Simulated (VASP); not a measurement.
# In: pressure against volume, fitted and tested on a withheld row

System: In, 1 In in the cell, space group I4/mmm. From the study “In with PBEsol: from relaxation to properties”.

Method: PBEsol; plane waves and PAW (In_d) (VASP 6.6.1). Settings shared by all rows: PAW datasets (In_d), PAW release PBE 64, 11×11×11 k-mesh, ENCUT 400 eV, ISMEAR 1, SIGMA 0.2 eV. Spin-orbit coupling is left out, and with elements this heavy it would split and shift bands near the Fermi level. The k-sampling is coarse for a metal, so the Fermi level, pressures and the shape of the cell carry errors. All values are for a static lattice at zero temperature.

Each row is one run; the cell is scaled evenly and the fractional positions agree within 0.0002.

The table, with one value held back:

| volume (Å³/atom) | pressure (GPa) |
| --- | --- |
| 23.963 | 3.369 |
| 24.473 | 2.124 |
| 24.983 | 1.016 |
| 25.493 | ? |
| 26.002 | -0.848 |
| 26.512 | -1.620 |
| 27.022 | -2.303 |

Q: Choose a law, fit it, and give the withheld pressure (volume = 25.493 Å³/atom).

**Law.** The bulk modulus is B = −dP/d ln V, and it changes with volume, so the pressure is fitted as a parabola in u = ln(V/25.493). In symbols, P = c0 + c1 u + c2 u², with pressure in GPa.

**Fit.** Least squares on 6 rows gives c0 = 0.02698, c1 = -46.7161 and c2 = 116.576.

| volume (Å³/atom) | u | computed | fit | computed − fit |
| --- | --- | --- | --- | --- |
| 23.963 | -0.061893 | 3.369 | 3.3649 | 0.0041 |
| 24.473 | -0.040833 | 2.124 | 2.1289 | -0.0049 |
| 24.983 | -0.020208 | 1.016 | 1.0186 | -0.0026 |
| 26.002 | 0.01977 | -0.848 | -0.8510 | 0.0030 |
| 26.512 | 0.039194 | -1.620 | -1.6249 | 0.0049 |
| 27.022 | 0.058247 | -2.303 | -2.2986 | -0.0044 |

At V = 25.493, where u = 0, the slope gives B = −dP/d ln V = 46.7 GPa. The fit crosses zero pressure at u = 5.8e-4, V = 25.51 Å³/atom.

Shape and fractional positions are held, so this modulus can lie above that of a cell free to relax.

**Prediction.** At volume = 25.493 Å³/atom, u = 0, so the law predicts 0.0270 GPa. The computed value is 0.025 GPa, 0.0020 below the prediction. The row lies between fitted rows, so this is an interpolation. The miss is smaller than the rms residual of the fit, 0.0041.

Measured cost of this study's runs, whether or not they are used above (VASP, SCF, PBEsol, In, 1 atom, k-mesh 11×11×11, cutoff 400 eV): 5 runs, 4.4 to 4.6 s each, on 2 MPI ranks of Intel Xeon 6975P-C (Granite Rapids), shared host.

[Hosts, paths, dates, database ids (printed as entryN), source tags and the programs' standing remarks are cut or masked in the printed files.]

[A measured line is paired with the nearest computed mode of its activity, which favours agreement.]

[In band tables of VASP the shares of atoms and orbitals are scaled to a sum of 1 inside the atoms' spheres.]
